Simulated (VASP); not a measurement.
# ScAl3: molecular dynamics, part 2 of 3

Aim: follow ScAl3 in time and read averages from the run. The start is a computed cell from the Materials Project.

VASP 6.6.1; PBE; plane waves and PAW (Sc_sv, Al).

So far. Step 2 (Relax the host): The run ended after 2 ionic steps, 0.002 eV below its first step, once forces and stress met EDIFFG = -0.02.

### Step 3. Molecular dynamics

System of this step: ScAl3. Symmetry: Pm-3m, No. 221, cubic system. The conventional cell has a = 4.104 Å, b = 4.104 Å, c = 4.104 Å, α = 90.00°, β = 90.00°, γ = 90.00°. Sc has 12 Al at 2.90 Å nearest. Nearest to Al lie 8 Al at 2.90 Å and 4 Sc at 2.90 Å. Farther neighbours are not listed.

Few k-points, a looser threshold and, at fixed cell, a modest cutoff make many steps affordable, at some cost in the accuracy of forces and more in that of pressure. The electronic smearing is set to the highest ionic temperature of the stage, and to no less than 300 K.

INCAR reads:

```
SYSTEM = ScAl3
PREC = Normal
ENCUT = 220
EDIFF = 1E-04
NELM = 120
ISMEAR = -1
SIGMA = 0.0603
LREAL = Auto
ALGO = VeryFast
GGA = PE
NBANDS = 104
LASPH = .TRUE.
LWAVE = .FALSE.
LCHARG = .FALSE.
KPAR = 4
IBRION = 0
NSW = 150
POTIM = 2
TEBEG = 700
TEEND = 700
ISYM = 0
ISIF = 2
NELMIN = 4
MAXMIX = 40
NBLOCK = 1
RANDOM_SEED = 32452 0 0
NWRITE = 1
MDALGO = 4
NHC_NCHAINS = 3
NHC_PERIOD = 40
```

POSCAR reads:

```
ScAl3
1.0
    8.2070806462      0.0000000000      0.0000000000
    0.0000000000      8.2070806462      0.0000000000
    0.0000000000      0.0000000000      8.2070806462
Sc Al
8 24
Direct
    0.0000000000      0.0000000000      0.0000000000
    0.0000000000      0.0000000000      0.5000000000
    0.0000000000      0.5000000000      0.0000000000
    0.0000000000      0.5000000000      0.5000000000
    0.5000000000      0.0000000000      0.0000000000
    0.5000000000      0.0000000000      0.5000000000
    0.5000000000      0.5000000000      0.0000000000
    0.5000000000      0.5000000000      0.5000000000
    0.2500000000      0.2500000000      0.0000000000
    0.2500000000      0.2500000000      0.5000000000
    0.2500000000      0.7500000000      0.0000000000
    0.2500000000      0.7500000000      0.5000000000
    0.7500000000      0.2500000000      0.0000000000
    0.7500000000      0.2500000000      0.5000000000
    0.7500000000      0.7500000000      0.0000000000
    0.7500000000      0.7500000000      0.5000000000
    0.0000000000      0.2500000000      0.2500000000
    0.0000000000      0.2500000000      0.7500000000
    0.0000000000      0.7500000000      0.2500000000
    0.0000000000      0.7500000000      0.7500000000
    0.5000000000      0.2500000000      0.2500000000
    0.5000000000      0.2500000000      0.7500000000
    0.5000000000      0.7500000000      0.2500000000
    0.5000000000      0.7500000000      0.7500000000
    0.2500000000      0.0000000000      0.2500000000
    0.2500000000      0.0000000000      0.7500000000
    0.2500000000      0.5000000000      0.2500000000
    0.2500000000      0.5000000000      0.7500000000
    0.7500000000      0.0000000000      0.2500000000
    0.7500000000      0.0000000000      0.7500000000
    0.7500000000      0.5000000000      0.2500000000
    0.7500000000      0.5000000000      0.7500000000
```

KPOINTS reads:

```
Automatic mesh
0
Monkhorst-Pack
2 2 2
0 0 0
```

Potentials, in the order of the species: Sc_sv and Al (PBE family, release 64).

The run is started by

```console
$ mpirun -np 4 vasp_std
```

The program printed:

```text
[banner, memory and clock lines left out]
running    4 mpi-ranks, on    1 nodes
 distrk:  each k-point on    1 cores,    4 groups
 distr:  one band on    1 cores,    1 groups

 POSCAR found type information on POSCAR ScAl
 POSCAR found :  2 types and      32 ions
 LDA part: xc-table for (Slater+PW92), standard interpolation
 POSCAR, INCAR and KPOINTS ok, starting setup
 FFT: planning ... GRIDC
 FFT: planning ... GRID_SOFT
 FFT: planning ... GRID
 WAVECAR not read
 prediction of wavefunctions initialized - no I/O
 entering main loop
       N       E                     dE             d eps       ncg     rms          rms(c)
RMM:   1     0.146318503359E+04    0.14632E+04   -0.35312E+04   416   0.636E+02
RMM:   2    -0.496788315800E+02   -0.15129E+04   -0.16077E+04   416   0.359E+02
RMM:   3     0.137962787465E+03    0.18764E+03   -0.18542E+03   416   0.459E+02
RMM:   4     0.177985047208E+03    0.40022E+02    0.49968E+02   416   0.313E+02
RMM:   5     0.252181254574E+03    0.74196E+02    0.87233E+02   416   0.270E+02
RMM:   6     0.223985455195E+03   -0.28196E+02   -0.16287E+02   416   0.245E+02
RMM:   7     0.233340603690E+03    0.93551E+01    0.19312E+02   416   0.240E+02
RMM:   8     0.203912273462E+03   -0.29428E+02   -0.17971E+02   416   0.236E+02
RMM:   9     0.194325045399E+03   -0.95872E+01    0.26457E+00  1247   0.235E+02
RMM:  10    -0.112870527598E+03   -0.30720E+03   -0.22077E+03  1386   0.139E+02
RMM:  11    -0.161425970102E+03   -0.48555E+02   -0.31682E+02  1254   0.276E+01
RMM:  12    -0.162240204689E+03   -0.81423E+00   -0.89444E+00  1187   0.539E+00    0.248E+01
RMM:  13    -0.154680058854E+03    0.75601E+01   -0.35011E+01  1153   0.205E+01    0.868E+00
RMM:  14    -0.154473374766E+03    0.20668E+00   -0.37810E+00  1015   0.451E+00    0.413E+00
RMM:  15    -0.154283590452E+03    0.18978E+00   -0.80601E-01   876   0.334E+00    0.188E+00
RMM:  16    -0.154271051164E+03    0.12539E-01   -0.20595E-01   853   0.227E+00    0.672E-01
RMM:  17    -0.154279990040E+03   -0.89389E-02   -0.10058E-01  1101   0.686E-01    0.560E-01
RMM:  18    -0.154284226496E+03   -0.42365E-02   -0.20706E-02   972   0.270E-01    0.102E+00
RMM:  19    -0.154281130409E+03    0.30961E-02   -0.15349E-02   882   0.356E-01    0.990E-02
RMM:  20    -0.154281635903E+03   -0.50549E-03   -0.53891E-03   852   0.191E-01    0.846E-02
RMM:  21    -0.154281772435E+03   -0.13653E-03   -0.12631E-03   770   0.761E-02    0.134E-01
RMM:  22    -0.154281802663E+03   -0.30228E-04   -0.45313E-04   601   0.689E-02
      1 T=   700. E= -.15147686E+03 F= -.15428180E+03 E0= -.15416550E+03  EK= 0.28049E+01 SP= -.94E-05 SK= 0.94E-05
 bond charge predicted
       N       E                     dE             d eps       ncg     rms          rms(c)
RMM:   1    -0.154129278045E+03    0.15249E+00   -0.47067E+00   832   0.113E+01    0.102E+00
RMM:   2    -0.154246806205E+03   -0.11753E+00   -0.12808E+00   977   0.327E+00    0.694E-01
RMM:   3    -0.154253521329E+03   -0.67151E-02   -0.11143E-01  1012   0.154E+00    0.500E-01
RMM:   4    -0.154255202880E+03   -0.16816E-02   -0.25611E-02  1082   0.559E-01    0.389E-01
RMM:   5    -0.154254613177E+03    0.58970E-03   -0.30233E-03   925   0.271E-01    0.338E-01
RMM:   6    -0.154254460662E+03    0.15252E-03   -0.19902E-03   869   0.224E-01    0.132E-01
RMM:   7    -0.154254493296E+03   -0.32635E-04   -0.72026E-04   696   0.980E-02
      2 T=   693. E= -.15147703E+03 F= -.15425449E+03 E0= -.15413889E+03  EK= 0.27775E+01 SP= -.89E-04 SK= 0.85E-04
[... from here on, the cycles between the ionic steps are left out ...]
      3 T=   673. E= -.15147700E+03 F= -.15417319E+03 E0= -.15405960E+03  EK= 0.26962E+01 SP= -.29E-03 SK= 0.24E-03
      5 T=   596. E= -.15147570E+03 F= -.15386404E+03 E0= -.15375726E+03  EK= 0.23890E+01 SP= -.15E-02 SK= 0.84E-03
      7 T=   482. E= -.15147411E+03 F= -.15340282E+03 E0= -.15330413E+03  EK= 0.19315E+01 SP= -.52E-02 SK= 0.24E-02
      9 T=   350. E= -.15147205E+03 F= -.15286830E+03 E0= -.15277693E+03  EK= 0.14033E+01 SP= -.14E-01 SK= 0.66E-02
     11 T=   225. E= -.15147065E+03 F= -.15235907E+03 E0= -.15227344E+03  EK= 0.90123E+00 SP= -.29E-01 SK= 0.17E-01
     13 T=   130. E= -.15146978E+03 F= -.15197230E+03 E0= -.15189054E+03  EK= 0.52121E+00 SP= -.55E-01 SK= 0.37E-01
     15 T=    82. E= -.15146971E+03 F= -.15177713E+03 E0= -.15169744E+03  EK= 0.33128E+00 SP= -.93E-01 SK= 0.69E-01
     17 T=    88. E= -.15146987E+03 F= -.15179564E+03 E0= -.15171636E+03  EK= 0.35535E+00 SP= -.14E+00 SK= 0.11E+00
     19 T=   141. E= -.15146961E+03 F= -.15199815E+03 E0= -.15191755E+03  EK= 0.56799E+00 SP= -.21E+00 SK= 0.17E+00
     21 T=   224. E= -.15146827E+03 F= -.15231574E+03 E0= -.15223210E+03  EK= 0.90572E+00 SP= -.28E+00 SK= 0.22E+00
     23 T=   319. E= -.15146647E+03 F= -.15266364E+03 E0= -.15257532E+03  EK= 0.12868E+01 SP= -.36E+00 SK= 0.27E+00
     25 T=   405. E= -.15146469E+03 F= -.15296511E+03 E0= -.15287097E+03  EK= 0.16345E+01 SP= -.45E+00 SK= 0.31E+00
     27 T=   469. E= -.15146307E+03 F= -.15316760E+03 E0= -.15306785E+03  EK= 0.18933E+01 SP= -.53E+00 SK= 0.34E+00
     29 T=   504. E= -.15146226E+03 F= -.15325027E+03 E0= -.15314728E+03  EK= 0.20365E+01 SP= -.61E+00 SK= 0.36E+00
     31 T=   512. E= -.15146228E+03 F= -.15322013E+03 E0= -.15311806E+03  EK= 0.20658E+01 SP= -.69E+00 SK= 0.38E+00
     33 T=   497. E= -.15146349E+03 F= -.15310314E+03 E0= -.15300594E+03  EK= 0.20029E+01 SP= -.76E+00 SK= 0.40E+00
     35 T=   467. E= -.15146596E+03 F= -.15293762E+03 E0= -.15284752E+03  EK= 0.18841E+01 SP= -.82E+00 SK= 0.41E+00
     37 T=   435. E= -.15146685E+03 F= -.15276456E+03 E0= -.15268165E+03  EK= 0.17528E+01 SP= -.88E+00 SK= 0.42E+00
     39 T=   408. E= -.15146839E+03 F= -.15261869E+03 E0= -.15254153E+03  EK= 0.16428E+01 SP= -.93E+00 SK= 0.44E+00
     41 T=   392. E= -.15146995E+03 F= -.15252369E+03 E0= -.15245048E+03  EK= 0.15798E+01 SP= -.97E+00 SK= 0.45E+00
     43 T=   391. E= -.15147133E+03 F= -.15248736E+03 E0= -.15241622E+03  EK= 0.15736E+01 SP= -.10E+01 SK= 0.46E+00
     45 T=   402. E= -.15147243E+03 F= -.15250294E+03 E0= -.15243200E+03  EK= 0.16191E+01 SP= -.11E+01 SK= 0.47E+00
     47 T=   422. E= -.15147351E+03 F= -.15255235E+03 E0= -.15247991E+03  EK= 0.16988E+01 SP= -.11E+01 SK= 0.48E+00
     49 T=   445. E= -.15147466E+03 F= -.15261199E+03 E0= -.15253653E+03  EK= 0.17896E+01 SP= -.11E+01 SK= 0.48E+00
     51 T=   464. E= -.15147565E+03 F= -.15265863E+03 E0= -.15257897E+03  EK= 0.18686E+01 SP= -.12E+01 SK= 0.48E+00
     53 T=   477. E= -.15147664E+03 F= -.15267505E+03 E0= -.15259055E+03  EK= 0.19181E+01 SP= -.12E+01 SK= 0.48E+00
     55 T=   480. E= -.15147760E+03 F= -.15265483E+03 E0= -.15256551E+03  EK= 0.19314E+01 SP= -.12E+01 SK= 0.49E+00
     57 T=   475. E= -.15147796E+03 F= -.15260195E+03 E0= -.15250847E+03  EK= 0.19125E+01 SP= -.13E+01 SK= 0.49E+00
     59 T=   465. E= -.15147783E+03 F= -.15252764E+03 E0= -.15243118E+03  EK= 0.18726E+01 SP= -.13E+01 SK= 0.49E+00
     61 T=   454. E= -.15147831E+03 F= -.15244728E+03 E0= -.15234931E+03  EK= 0.18258E+01 SP= -.13E+01 SK= 0.49E+00
     63 T=   444. E= -.15147903E+03 F= -.15237510E+03 E0= -.15227731E+03  EK= 0.17872E+01 SP= -.14E+01 SK= 0.50E+00
     65 T=   439. E= -.15147942E+03 F= -.15232075E+03 E0= -.15222476E+03  EK= 0.17673E+01 SP= -.14E+01 SK= 0.50E+00
     67 T=   440. E= -.15147965E+03 F= -.15228823E+03 E0= -.15219534E+03  EK= 0.17704E+01 SP= -.15E+01 SK= 0.51E+00
     69 T=   445. E= -.15147991E+03 F= -.15227511E+03 E0= -.15218607E+03  EK= 0.17945E+01 SP= -.15E+01 SK= 0.52E+00
     71 T=   455. E= -.15148016E+03 F= -.15227423E+03 E0= -.15218908E+03  EK= 0.18327E+01 SP= -.16E+01 SK= 0.53E+00
     73 T=   465. E= -.15148034E+03 F= -.15227519E+03 E0= -.15219329E+03  EK= 0.18748E+01 SP= -.16E+01 SK= 0.54E+00
     75 T=   474. E= -.15148092E+03 F= -.15226700E+03 E0= -.15218723E+03  EK= 0.19091E+01 SP= -.17E+01 SK= 0.54E+00
     77 T=   478. E= -.15148100E+03 F= -.15224016E+03 E0= -.15216111E+03  EK= 0.19265E+01 SP= -.17E+01 SK= 0.55E+00
     79 T=   477. E= -.15147986E+03 F= -.15218915E+03 E0= -.15210921E+03  EK= 0.19218E+01 SP= -.18E+01 SK= 0.56E+00
     81 T=   470. E= -.15148020E+03 F= -.15211902E+03 E0= -.15203683E+03  EK= 0.18966E+01 SP= -.18E+01 SK= 0.57E+00
     83 T=   464. E= -.15147944E+03 F= -.15204647E+03 E0= -.15196120E+03  EK= 0.18701E+01 SP= -.19E+01 SK= 0.58E+00
     85 T=   463. E= -.15147948E+03 F= -.15199628E+03 E0= -.15190785E+03  EK= 0.18652E+01 SP= -.19E+01 SK= 0.58E+00
     87 T=   473. E= -.15148003E+03 F= -.15199261E+03 E0= -.15190185E+03  EK= 0.19072E+01 SP= -.20E+01 SK= 0.59E+00
     89 T=   498. E= -.15148104E+03 F= -.15204620E+03 E0= -.15195449E+03  EK= 0.20080E+01 SP= -.20E+01 SK= 0.60E+00
     91 T=   536. E= -.15148155E+03 F= -.15214864E+03 E0= -.15205749E+03  EK= 0.21611E+01 SP= -.21E+01 SK= 0.60E+00
     93 T=   581. E= -.15148225E+03 F= -.15227554E+03 E0= -.15218617E+03  EK= 0.23419E+01 SP= -.22E+01 SK= 0.60E+00
     95 T=   625. E= -.15148289E+03 F= -.15239644E+03 E0= -.15230975E+03  EK= 0.25196E+01 SP= -.22E+01 SK= 0.60E+00
     97 T=   662. E= -.15148336E+03 F= -.15248470E+03 E0= -.15240093E+03  EK= 0.26664E+01 SP= -.23E+01 SK= 0.59E+00
     99 T=   686. E= -.15148351E+03 F= -.15252405E+03 E0= -.15244282E+03  EK= 0.27646E+01 SP= -.23E+01 SK= 0.58E+00
    101 T=   697. E= -.15148395E+03 F= -.15251052E+03 E0= -.15243125E+03  EK= 0.28081E+01 SP= -.23E+01 SK= 0.56E+00
    103 T=   696. E= -.15148472E+03 F= -.15245045E+03 E0= -.15237220E+03  EK= 0.28021E+01 SP= -.24E+01 SK= 0.55E+00
    105 T=   685. E= -.15148516E+03 F= -.15235541E+03 E0= -.15227721E+03  EK= 0.27583E+01 SP= -.24E+01 SK= 0.53E+00
    107 T=   668. E= -.15148569E+03 F= -.15223745E+03 E0= -.15215857E+03  EK= 0.26884E+01 SP= -.25E+01 SK= 0.52E+00
    109 T=   647. E= -.15148610E+03 F= -.15210675E+03 E0= -.15202691E+03  EK= 0.26030E+01 SP= -.25E+01 SK= 0.51E+00
    111 T=   623. E= -.15148668E+03 F= -.15196790E+03 E0= -.15188753E+03  EK= 0.25069E+01 SP= -.25E+01 SK= 0.50E+00
    113 T=   596. E= -.15148741E+03 F= -.15181818E+03 E0= -.15173830E+03  EK= 0.23979E+01 SP= -.26E+01 SK= 0.50E+00
    115 T=   564. E= -.15148795E+03 F= -.15165096E+03 E0= -.15157275E+03  EK= 0.22699E+01 SP= -.26E+01 SK= 0.49E+00
    117 T=   526. E= -.15148823E+03 F= -.15146149E+03 E0= -.15138569E+03  EK= 0.21183E+01 SP= -.26E+01 SK= 0.49E+00
    119 T=   483. E= -.15148902E+03 F= -.15125364E+03 E0= -.15118029E+03  EK= 0.19464E+01 SP= -.27E+01 SK= 0.49E+00
    121 T=   440. E= -.15148955E+03 F= -.15104564E+03 E0= -.15097442E+03  EK= 0.17732E+01 SP= -.27E+01 SK= 0.50E+00
    123 T=   406. E= -.15148887E+03 F= -.15087129E+03 E0= -.15080131E+03  EK= 0.16339E+01 SP= -.28E+01 SK= 0.51E+00
    125 T=   389. E= -.15148878E+03 F= -.15077030E+03 E0= -.15070081E+03  EK= 0.15674E+01 SP= -.28E+01 SK= 0.52E+00
    127 T=   399. E= -.15148784E+03 F= -.15077594E+03 E0= -.15070619E+03  EK= 0.16103E+01 SP= -.29E+01 SK= 0.54E+00
    129 T=   441. E= -.15148715E+03 F= -.15090351E+03 E0= -.15083285E+03  EK= 0.17794E+01 SP= -.29E+01 SK= 0.55E+00
    131 T=   513. E= -.15148632E+03 F= -.15114403E+03 E0= -.15107166E+03  EK= 0.20684E+01 SP= -.30E+01 SK= 0.56E+00
    133 T=   607. E= -.15148570E+03 F= -.15146606E+03 E0= -.15139087E+03  EK= 0.24475E+01 SP= -.30E+01 SK= 0.56E+00
    135 T=   712. E= -.15148580E+03 F= -.15182261E+03 E0= -.15174332E+03  EK= 0.28687E+01 SP= -.31E+01 SK= 0.55E+00
    137 T=   814. E= -.15148644E+03 F= -.15216389E+03 E0= -.15207970E+03  EK= 0.32802E+01 SP= -.31E+01 SK= 0.53E+00
    139 T=   902. E= -.15148734E+03 F= -.15244544E+03 E0= -.15235662E+03  EK= 0.36337E+01 SP= -.32E+01 SK= 0.50E+00
    141 T=   967. E= -.15148938E+03 F= -.15263316E+03 E0= -.15254178E+03  EK= 0.38894E+01 SP= -.32E+01 SK= 0.47E+00
    143 T=  1000. E= -.15149228E+03 F= -.15270488E+03 E0= -.15261432E+03  EK= 0.40211E+01 SP= -.33E+01 SK= 0.44E+00
    145 T=   999. E= -.15149570E+03 F= -.15264836E+03 E0= -.15256208E+03  EK= 0.40140E+01 SP= -.33E+01 SK= 0.41E+00
    147 T=   962. E= -.15149884E+03 F= -.15246081E+03 E0= -.15238094E+03  EK= 0.38650E+01 SP= -.33E+01 SK= 0.39E+00
    149 T=   893. E= -.15150098E+03 F= -.15215030E+03 E0= -.15207650E+03  EK= 0.35837E+01 SP= -.33E+01 SK= 0.37E+00
Information: wavefunction orthogonal band  101  0.8986
 bond charge predicted
 prediction of wavefunctions
       N       E                     dE             d eps       ncg     rms          rms(c)
RMM:   1    -0.151949507706E+03    0.20073E+00   -0.18001E-01  1070   0.135E+00    0.427E-02
RMM:   2    -0.151954235461E+03   -0.47278E-02   -0.47856E-02  1026   0.563E-01    0.291E-02
RMM:   3    -0.151955904503E+03   -0.16690E-02   -0.16578E-02   961   0.301E-01    0.312E-02
RMM:   4    -0.151956105752E+03   -0.20125E-03   -0.20315E-03   738   0.934E-02    0.303E-02
RMM:   5    -0.151956176653E+03   -0.70901E-04   -0.73349E-04   616   0.572E-02
    150 T=   847. E= -.15150178E+03 F= -.15195618E+03 E0= -.15188477E+03  EK= 0.34012E+01 SP= -.33E+01 SK= 0.36E+00
 bond charge predicted
 prediction of wavefunctions
 wavefunctions rotated
```

Wall time 6.8 min (4 MPI ranks of AMD EPYC 9R45, shared host); peak memory 1.1 GiB.

[end of part 2 of 3]

[Lines on the potential files, build, host, timing and source positions are cut from VASP's logs without a mark.]

[Logs are printed without paths, hosts, clocks, repeated set-up lines and the standing remarks that a program may print on its own settings, such as how far it seeks lower states.]

[Hosts, paths, dates, database ids (printed as entryN), source tags and the programs' standing remarks are cut or masked in the printed files.]

[Runs that stopped without an error message from VASP are left out.]
